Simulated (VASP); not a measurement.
# C on the N site in a supercell of GaN, part 5 of 17

Wanted: what C on the N site costs in GaN and how the lattice relaxes round it. The start is a cell from a database of measured crystal structures.

VASP 6.6.1, plane waves and PAW; the level of theory is named at each step.

So far. Step 2 (Relax the host again, on a new basis): The run ended after 3 ionic steps, 0.000 eV below its first step, once forces and stress met EDIFFG = -0.02. Step 4 (The perfect supercell): The perfect cell has a gap of 1.62 eV on this mesh, with its valence-band top at 2.532 eV, and charged states follow.

The database entry behind the starting cell differs from later determinations by our own check (about 0.3 % short, ideal inner coordinate), so it need not match the best structure at ambient conditions.

### Step 5. Reference C

This step: PBE; plane waves and PAW (C) (VASP 6.6.1).

System of this step: C. Symmetry: Fd-3m, No. 227, cubic system. The conventional cell has a = 3.570 Å, b = 3.570 Å, c = 3.570 Å, α = 90.00°, β = 90.00°, γ = 90.00°. Nearest to C lie 4 C at 1.55 Å.

The reference for C is its crystal, relaxed at the cutoff of the large cell.

The input, INCAR:

```
SYSTEM = C
PREC = Normal
ENCUT = 400
EDIFF = 1E-05
NELM = 120
ISMEAR = 0
SIGMA = 0.1
LREAL = Auto
ALGO = Fast
GGA = PE
NBANDS = 10
LORBIT = 11
LWAVE = .FALSE.
LCHARG = .FALSE.
IBRION = 2
NSW = 25
ISIF = 3
EDIFFG = -0.02
POTIM = 0.4
```

The input, POSCAR:

```
C
1.0
    0.0000000000      1.7850000000      1.7850000000
    1.7850000000      0.0000000000      1.7850000000
    1.7850000000      1.7850000000      0.0000000000
C
2
Direct
    0.0000000000      0.0000000000      0.0000000000
    0.2500000000      0.2500000000      0.2500000000
```

The input, KPOINTS:

```
Automatic mesh
0
Gamma
13 13 13
0 0 0
```

PAW data sets: C (PBE family, release 64).

Launch:

```bash
$ export OMP_NUM_THREADS=5
$ mpirun -np 1 vasp_std
```

Log:

```text
[banner, memory and clock lines left out]
running    1 mpi-ranks, on    1 nodes
 distrk:  each k-point on    1 cores,    1 groups
 distr:  one band on    1 cores,    1 groups
 Offloading initialized ...    1 GPUs detected
 POSCAR found type information on POSCAR C
 POSCAR found :  1 types and       2 ions
|                                                                             |
|               ----> ADVICE to this user running VASP <----                  |
|                                                                             |
|     You have a (more or less) 'small supercell' and for smaller cells       |
|     it is recommended to use the reciprocal-space projection scheme!        |
|     The real-space optimization is not efficient for small cells and it     |
|     is also less accurate ...                                               |
|     Therefore, set LREAL=.FALSE. in the INCAR file.                         |
|                                                                             |

 LDA part: xc-table for (Slater+PW92), standard interpolation
 POSCAR, INCAR and KPOINTS ok, starting setup
 FFT: planning ... GRIDC
 FFT: planning ... GRID_SOFT
 FFT: planning ... GRID
 WAVECAR not read
 entering main loop
       N       E                     dE             d eps       ncg     rms          rms(c)
DAV:   1    -0.330144762741E+01   -0.33014E+01   -0.41886E+03  1754   0.636E+02
DAV:   2    -0.185452966757E+02   -0.15244E+02   -0.14552E+02  2302   0.107E+02
DAV:   3    -0.188203501685E+02   -0.27505E+00   -0.27462E+00  1984   0.114E+01
DAV:   4    -0.188208212334E+02   -0.47106E-03   -0.47105E-03  1814   0.551E-01
DAV:   5    -0.188208216914E+02   -0.45809E-06   -0.45808E-06  1908   0.167E-02    0.558E+00
RMM:   6    -0.183531571661E+02    0.46766E+00   -0.18379E-01  1680   0.319E+00    0.333E+00
RMM:   7    -0.181945668189E+02    0.15859E+00   -0.27381E-01  1680   0.412E+00    0.741E-01
RMM:   8    -0.181966539673E+02   -0.20871E-02   -0.91563E-03  1680   0.989E-01    0.619E-02
RMM:   9    -0.181967210222E+02   -0.67055E-04   -0.56995E-04  1677   0.237E-01    0.256E-02
RMM:  10    -0.181967284058E+02   -0.73835E-05   -0.54819E-05  1645   0.633E-02
   1 F= -.18196728E+02 E0= -.18196728E+02  d E =-.181967E+02
 curvature:   0.00 expect dE= 0.000E+00 dE for cont linesearch  0.000E+00
 trial: gam= 0.00000 g(F)=  0.352E-45 g(S)=  0.283E-02 ort = 0.000E+00 (trialstep = 0.100E+01)
 search vector abs. value=  0.283E-02
 bond charge predicted
       N       E                     dE             d eps       ncg     rms          rms(c)
DAV:   1    -0.181976196367E+02   -0.89861E-03   -0.44062E-02  1876   0.180E+00    0.192E-01
RMM:   2    -0.181971374744E+02    0.48216E-03   -0.41967E-04  1680   0.182E-01    0.108E-01
RMM:   3    -0.181969332048E+02    0.20427E-03   -0.23679E-04  1680   0.120E-01    0.100E-02
RMM:   4    -0.181969340215E+02   -0.81668E-06   -0.98497E-06  1241   0.332E-02
   2 F= -.18196934E+02 E0= -.18196934E+02  d E =-.205616E-03
 trial-energy change:   -0.000206  1 .order   -0.000089   -0.002829    0.002652
 step:   0.5479(harm=  0.5162)  dis= 0.00000  next Energy=   -18.197523 (dE=-0.794E-03)
 bond charge predicted
       N       E                     dE             d eps       ncg     rms          rms(c)
DAV:   1    -0.181976800031E+02   -0.74680E-03   -0.87760E-03  1824   0.801E-01    0.858E-02
RMM:   2    -0.181975840805E+02    0.95923E-04   -0.81961E-05  1678   0.796E-02    0.481E-02
RMM:   3    -0.181975419321E+02    0.42148E-04   -0.47319E-05  1657   0.537E-02    0.421E-03
RMM:   4    -0.181975418305E+02    0.10164E-06   -0.19685E-06   974   0.148E-02
   3 F= -.18197542E+02 E0= -.18197542E+02  d E =-.813425E-03
 curvature:  -0.26 expect dE=-0.646E-06 dE for cont linesearch -0.646E-06
 trial: gam= 0.00000 g(F)=  0.139E-43 g(S)=  0.251E-05 ort =-0.843E-04 (trialstep = 0.910E+00)
 search vector abs. value=  0.251E-05
 reached required accuracy - stopping structural energy minimisation
```

Elapsed: 62 s, on 1 × NVIDIA H100 80GB HBM3, 81559 MiB with 1 MPI rank of AMD EPYC 7R13 (Zen 3), card shared with another run, shared host; peak memory 1.6 GiB.

Parts of OUTCAR (step 5):

```text
   k-points           NKPTS =     84   k-points in BZ     NKDIM =     84   number of bands    NBANDS=     10

   ENCUT  =  400.0 eV  29.40 Ry    5.42 a.u.   4.12  4.12  4.12*2*pi/ulx,y,z

   NELECT =       8.0000    total number of electrons

 E-fermi :  10.2055

 k-point     1 :       0.0000    0.0000    0.0000
  band No.  band energies     occupation
      1     -11.7462      2.00000
      2       9.8119      2.00000
      3       9.8130      2.00000
      4       9.8130      2.00000
      5      15.4107      0.00000
      6      15.4126      0.00000
      7      15.4126      0.00000
      8      23.2151      0.00000
      9      29.1440      0.00000
    ...

  Total        0.0065901      0.0065901      0.0065901     -0.0000000      0.0000000      0.0000000
  in kB        0.9347756      0.9347756      0.9347756     -0.0000000      0.0000000      0.0000000
  external PRESSURE =       0.9347756 kB  Pullay stress =       0.0000000 kB

 POSITION                                       TOTAL-FORCE (eV/Angst)
 -----------------------------------------------------------------------------------
      0.00000      0.00000      0.00000        -0.000000     -0.000000     -0.000000
      0.89041      0.89041      0.89041         0.000000      0.000000      0.000000
 -----------------------------------------------------------------------------------
    total drift:                               -0.000000     -0.000000      0.000000

  FREE ENERGIE OF THE ION-ELECTRON SYSTEM (eV)
  ---------------------------------------------------
  free  energy   TOTEN  =       -18.1975418305 eV

  energy  without entropy=      -18.1975418305  energy(sigma->0) =      -18.19754183

[... 1 part as in an earlier step ...]

[... 15 further parts left out ...]
```

The run keeps the 48 symmetry operations of its start, so it cannot find a distortion of lower symmetry.

Step by step:

| step | energy less that of the first step (eV) | largest force (eV/Å) | pressure (GPa) | volume (Å³) |
| --- | --- | --- | --- | --- |
| 1 | 0.0000 | 0.0000 | -3.11 | 11.37 |
| 2 | -0.0002 | 0.0000 | 2.96 | 11.23 |
| 3 | -0.0008 | 0.0000 | 0.09 | 11.30 |

| conventional cell, symmetrised | before | after | change |
| --- | --- | --- | --- |
| a (Å) | 3.570 | 3.562 | -0.2 % |
| b (Å) | 3.570 | 3.562 | -0.2 % |
| c (Å) | 3.570 | 3.562 | -0.2 % |
| volume (Å³/atom) | 5.69 | 5.65 | -0.7 % |

Final coordinates:

```cif
data_structure
_symmetry_space_group_name_H-M 'P 1'
_symmetry_Int_Tables_number 1
_cell_length_a 2.5185
_cell_length_b 2.5185
_cell_length_c 2.5185
_cell_angle_alpha 60.000
_cell_angle_beta 60.000
_cell_angle_gamma 60.000
_cell_volume 11.30
loop_
_atom_site_label
_atom_site_type_symbol
_atom_site_fract_x
_atom_site_fract_y
_atom_site_fract_z
_atom_site_occupancy
C1 C 0.00000 0.00000 0.00000 1
C2 C 0.25000 0.25000 0.25000 1
```

This step gave:

| Quantity | Value |
| --- | --- |
| electronic cycles | 18 |
| electrons | 8 |
| free energy (TOTEN) | -18.20 eV |
| Fermi energy | 10.21 eV |
| gap on the k-mesh | 4.131 eV |
| least direct gap on the k-mesh | 5.598 eV |

The run ended after 3 ionic steps, 0.001 eV below its first step, once forces and stress met EDIFFG = -0.02.

Energy at zero smearing: -18.19754 eV.

### Step 6. Relaxing the atoms

This step: PBE; plane waves and PAW (N) (VASP 6.6.1).

System of this step: N2. The cell holds 2 atoms: 2 N. Cell: a = 11.000 Å, b = 11.500 Å, c = 14.000 Å, α = 90.0°, β = 90.0°, γ = 90.0°. Vacuum lies along a, b and c.

The reference for N is the N2 molecule, relaxed in a box at the cutoff of the large cell.

The input, INCAR:

```
SYSTEM = N
PREC = Normal
ENCUT = 400
EDIFF = 1E-05
NELM = 120
ISMEAR = 0
SIGMA = 0.01
LREAL = Auto
ALGO = Fast
GGA = PE
NBANDS = 11
LORBIT = 11
LWAVE = .FALSE.
LCHARG = .FALSE.
IBRION = 2
NSW = 20
ISIF = 2
EDIFFG = -0.03
POTIM = 0.4
MAXMIX = 40
ISYM = 0
```

The input, POSCAR:

```
N
1.0
   11.0000000000      0.0000000000      0.0000000000
    0.0000000000     11.5000000000      0.0000000000
    0.0000000000      0.0000000000     14.0000000000
N
2
Direct
    0.5000000000      0.5000000000      0.4607142900
    0.5000000000      0.5000000000      0.5392857100
```

The input, KPOINTS:

```
Automatic mesh
0
Gamma
1 1 1
0 0 0
```

Potentials, in the order of the species: N (PBE family, release 64).

Launch:

```bash
$ export OMP_NUM_THREADS=5
$ mpirun -np 1 vasp_gam
```

Log:

```text
[banner, memory and clock lines left out]
running    1 mpi-ranks, on    1 nodes
 distrk:  each k-point on    1 cores,    1 groups
 distr:  one band on    1 cores,    1 groups
 Offloading initialized ...    1 GPUs detected
 POSCAR found type information on POSCAR N
 POSCAR found :  1 types and       2 ions
 [... a notice as in an earlier step ...]

 LDA part: xc-table for (Slater+PW92), standard interpolation
 POSCAR, INCAR and KPOINTS ok, starting setup
 FFT: planning ... GRIDC
 FFT: planning ... GRID_SOFT
 FFT: planning ... GRID
 WAVECAR not read
 entering main loop
       N       E                     dE             d eps       ncg     rms          rms(c)
DAV:   1     0.101097125339E+03    0.10110E+03   -0.20128E+03    30   0.382E+02
DAV:   2     0.208286956012E+02   -0.80268E+02   -0.79955E+02    41   0.792E+01
DAV:   3    -0.150165485852E+02   -0.35845E+02   -0.35819E+02    33   0.776E+01
DAV:   4    -0.174745066228E+02   -0.24580E+01   -0.24576E+01    38   0.235E+01
DAV:   5    -0.174769559665E+02   -0.24493E-02   -0.24490E-02    28   0.743E-01    0.804E+00
RMM:   6    -0.167493307295E+02    0.72763E+00   -0.88937E-01    22   0.605E+00    0.456E+00
RMM:   7    -0.165902783068E+02    0.15905E+00   -0.11972E+00    22   0.674E+00    0.118E+00
RMM:   8    -0.165867024996E+02    0.35758E-02   -0.21561E-01    22   0.327E+00    0.506E-01
RMM:   9    -0.165788195576E+02    0.78829E-02   -0.25872E-02    22   0.120E+00    0.648E-02
RMM:  10    -0.165808203533E+02   -0.20008E-02   -0.93405E-03    22   0.585E-01    0.118E-01
RMM:  11    -0.165817158025E+02   -0.89545E-03   -0.16325E-03    22   0.298E-01    0.213E-02
RMM:  12    -0.165820051179E+02   -0.28932E-03   -0.15353E-04    22   0.822E-02    0.142E-02
RMM:  13    -0.165831212375E+02   -0.11161E-02   -0.22087E-04    21   0.707E-02    0.876E-03
RMM:  14    -0.165832705663E+02   -0.14933E-03   -0.12400E-04    22   0.369E-02    0.531E-03
RMM:  15    -0.165835569247E+02   -0.28636E-03   -0.28007E-05    20   0.294E-02    0.994E-03
RMM:  16    -0.165836177900E+02   -0.60865E-04   -0.17893E-05    18   0.237E-02    0.201E-03
RMM:  17    -0.165836618207E+02   -0.44031E-04   -0.69826E-06    17   0.149E-02    0.408E-03
RMM:  18    -0.165836726301E+02   -0.10809E-04   -0.82974E-07    16   0.589E-03    0.349E-03
RMM:  19    -0.165836770417E+02   -0.44117E-05   -0.13354E-06    17   0.717E-03
   1 F= -.16583677E+02 E0= -.16583677E+02  d E =-.165837E+02
 curvature:   0.00 expect dE= 0.000E+00 dE for cont linesearch  0.000E+00
 trial: gam= 0.00000 g(F)=  0.613E+00 g(S)=  0.000E+00 ort = 0.000E+00 (trialstep = 0.100E+01)
 search vector abs. value=  0.613E+00
 bond charge predicted
       N       E                     dE             d eps       ncg     rms          rms(c)
DAV:   1    -0.149843872470E+02    0.15993E+01   -0.12058E+02    22   0.876E+01    0.430E+00
RMM:   2    -0.147597793196E+02    0.22461E+00   -0.10401E+00    22   0.819E+00    0.182E+00
RMM:   3    -0.148188653813E+02   -0.59086E-01   -0.87130E-02    22   0.286E+00    0.180E+00
RMM:   4    -0.147431435888E+02    0.75722E-01   -0.41146E-01    22   0.390E+00    0.166E-01
RMM:   5    -0.147478037891E+02   -0.46602E-02   -0.27215E-02    22   0.132E+00    0.172E-01
RMM:   6    -0.147488453845E+02   -0.10416E-02   -0.16852E-02    22   0.739E-01    0.730E-02
RMM:   7    -0.147496255158E+02   -0.78013E-03   -0.21165E-03    22   0.326E-01    0.501E-02
RMM:   8    -0.147496983163E+02   -0.72801E-04   -0.41642E-04    22   0.136E-01    0.269E-02
RMM:   9    -0.147497590977E+02   -0.60781E-04   -0.13057E-04    22   0.590E-02    0.277E-02
RMM:  10    -0.147497670643E+02   -0.79666E-05   -0.35207E-05    21   0.393E-02
   2 F= -.14749767E+02 E0= -.14749767E+02  d E =0.183391E+01
[...]
3 F= -.16607406E+02 E0= -.16607406E+02  d E =-.237291E-01
[...]
4 F= -.16607677E+02 E0= -.16607677E+02  d E =-.239997E-01
[...]
5 F= -.16607675E+02 E0= -.16607675E+02  d E =-.239982E-01
 curvature:  -0.05 expect dE=-0.342E-05 dE for cont linesearch -0.342E-05
 ZBRENT: accuracy reached
 trial: gam=-0.01088 g(F)=  0.741E-04 g(S)=  0.000E+00 ort = 0.674E-02 (trialstep = 0.816E+00)
 search vector abs. value=  0.907E-08
 bond charge predicted
       N       E                     dE             d eps       ncg     rms          rms(c)
DAV:   1    -0.166076761914E+02    0.66907E-06   -0.23378E-06    25   0.127E-02    0.122E-03
RMM:   2    -0.166076763180E+02   -0.12657E-06    0.00000E+00    10   0.156E-03
   6 F= -.16607676E+02 E0= -.16607676E+02  d E =-.107483E-05
 ZBRENT: can't locate minimum, use default step
 trial-energy change:   -0.000001  1 .order   -0.000001   -0.000001   -0.000001
 step:   3.2633(harm= 16.5539)  dis= 0.00004  next Energy=   -16.607682 (dE=-0.675E-05)
 reached required accuracy - stopping structural energy minimisation
```

The job ended after 9 s (1 × NVIDIA H100 80GB HBM3, 81559 MiB with 1 MPI rank; peak memory 1.9 GiB).

OUTCAR, selected parts (step 6):

```text
   k-points           NKPTS =      1   k-points in BZ     NKDIM =      1   number of bands    NBANDS=     11

   ENCUT  =  400.0 eV  29.40 Ry    5.42 a.u.  17.94 18.75 22.83*2*pi/ulx,y,z

   NELECT =      10.0000    total number of electrons

 E-fermi :  -9.9757

 k-point     1 :       0.0000    0.0000    0.0000
  band No.  band energies     occupation
      1     -28.0900      2.00000
      2     -13.5190      2.00000
      3     -11.4592      2.00000
      4     -11.4582      2.00000
      5     -10.0947      2.00000
      6      -2.1182      0.00000
      7      -2.1172      0.00000
      8      -0.1830      0.00000
      9       0.5903      0.00000
     10       0.6143      0.00000
    ...

  Total       -1.0467341     -1.0084160     -1.1982518     -0.0000005      0.0000008     -0.0000017
  in kB       -0.9469530     -0.9122875     -1.0840270     -0.0000004      0.0000007     -0.0000015
  external PRESSURE =      -0.9810892 kB  Pullay stress =       0.0000000 kB

 POSITION                                       TOTAL-FORCE (eV/Angst)
 -----------------------------------------------------------------------------------
      5.50000      5.75000      6.44139        -0.000007      0.000003     -0.029466
      5.50000      5.75000      7.55861         0.000007     -0.000003      0.029466
 -----------------------------------------------------------------------------------
    total drift:                               -0.000008      0.000007     -0.000021

  FREE ENERGIE OF THE ION-ELECTRON SYSTEM (eV)
  ---------------------------------------------------
  free  energy   TOTEN  =       -16.6076763180 eV

  energy  without entropy=      -16.6076763180  energy(sigma->0) =      -16.60767632

[... 1 part as in an earlier step ...]

[... 7 further parts left out ...]
```

CONTCAR:

```
N
    1.000000000000000
    11.0000000000000000    0.0000000000000000    0.0000000000000000
     0.0000000000000000   11.5000000000000000    0.0000000000000000
     0.0000000000000000    0.0000000000000000   14.0000000000000000
  N
     2
Direct
     0.4999999892199421    0.5000000045877815    0.4600990085434680
     0.5000000107800580    0.4999999954122185    0.5399009914565319
```

Step by step:

```
step  energy less that of the first step (eV)  largest force (eV/Å)
   1                                   0.0000                2.8181
   2                                   1.8339               14.3368
   3                                  -0.0237                0.2796
   4                                  -0.0240                0.0352
   5                                  -0.0240                0.0310
   6                                  -0.0240                0.0295
```

Final coordinates:

```
N
1.0
    11.00000    0.00000    0.00000
     0.00000   11.50000    0.00000
     0.00000    0.00000   14.00000
N
2
Direct
  0.50000 0.50000 0.46010
  0.50000 0.50000 0.53990
```

This step gave:

```yaml
electronic_cycles: 47
electrons: 10
free_energy_toten: -16.61 eV
gap_between_the_highest_filled_and_lowest_empty_level: 7.976 eV
```

The run ended after 6 ionic steps, 0.024 eV below its first step, once the forces on the free atoms met EDIFFG = -0.03.

Energy at zero smearing: -16.60768 eV.

(Continued in part 6 of 17.)

[Lines on the potential files, build, host, timing and source positions are cut from VASP's logs without a mark.]

[Logs are printed without paths, hosts, clocks, repeated set-up lines and the standing remarks that a program may print on its own settings, such as how far it seeks lower states.]

[Hosts, paths, dates, database ids (printed as entryN), source tags and the programs' standing remarks are cut or masked in the printed files.]

[In band tables of VASP the shares of atoms and orbitals are scaled to a sum of 1 inside the atoms' spheres.]

[Runs that stopped without an error message from VASP are left out.]
